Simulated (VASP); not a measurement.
ZrTiN2:

```xyz
4
Lattice="1.5739 0.9087 5.1182 -1.5739 0.9087 5.1182 0.0000 -1.8174 5.1182" Properties=species:S:1:pos:R:3 pbc="T T T"
Zr    0.0000    0.0000    7.6772
Ti    0.0000    0.0000    0.0000
N     0.0000    0.0000    3.9357
N     0.0000    0.0000   11.4187
```

The cell comes from a database or a generator and needn't be the stable form of this composition.

- Program: VASP 6.6.1
- Task: relaxation of cell and atoms
- Functional: r2SCAN
- Potentials or basis: VASP PAW PBE potentials, release 64 (Zr_sv, Ti_sv, N)
- Cutoff: 600 eV
- k mesh: 7 × 7 × 7
- Occupations: gaussian, width 0.05 eV
- Spin: no spin polarisation

At the start: pressure -4.1 GPa; volume 10.98 Å³/atom.

Task: Where does the relaxation end?

Result: Over 10 steps the energy falls by 2.7 meV/atom and the volume is 10.82 Å³/atom (-1.5 %); space group R-3m (No. 166, to 0.05 Å).

Step by step:
| step | energy change (eV) | largest force (eV/Å) | pressure (GPa) | volume (Å³) |
| --- | --- | --- | --- | --- |
| 1 | 0.0000 | 0.2015 | -4.12 | 43.92 |
| 2 | 0.0155 | 0.0625 | 7.60 | 42.15 |
| 3 | -0.0098 | 0.1073 | 0.16 | 43.23 |
| 4 | -0.0098 | 0.1051 | 0.22 | 43.22 |
| 5 | -0.0106 | 0.0380 | 0.14 | 43.25 |
| 6 | -0.0107 | 0.0013 | 0.08 | 43.27 |
| 7 | -0.0107 | 0.0080 | 0.11 | 43.27 |
| 8 | -0.0107 | 0.0026 | -0.23 | 43.32 |
| 9 | -0.0108 | 0.0004 | -0.14 | 43.30 |
| 10 | -0.0108 | 0.0024 | 0.00 | 43.27 |

Final structure:
```cif
data_structure
_symmetry_space_group_name_H-M 'P 1'
_symmetry_Int_Tables_number 1
_cell_length_a 5.3951
_cell_length_b 5.3951
_cell_length_c 5.3951
_cell_angle_alpha 33.787
_cell_angle_beta 33.787
_cell_angle_gamma 33.787
_cell_volume 43.27
loop_
_atom_site_label
_atom_site_type_symbol
_atom_site_fract_x
_atom_site_fract_y
_atom_site_fract_z
_atom_site_occupancy
Zr1 Zr 0.50000 0.50000 0.50000 1
Ti1 Ti 0.00000 0.00000 0.00000 1
N1 N 0.25557 0.25557 0.25557 1
N2 N 0.74443 0.74443 0.74443 1
```

Caveat: the PAW data sets were made with another functional, which shifts forces and pressure a little.

The r2SCAN cell relaxation behind this (4 atoms in its input) took 53 min on one MPI rank of Intel Xeon Platinum 8259CL (Skylake/Cascade Lake). The command was `mpirun -np 1 vasp_std > vasp.out`. The host was shared with other jobs, which can slow a run.
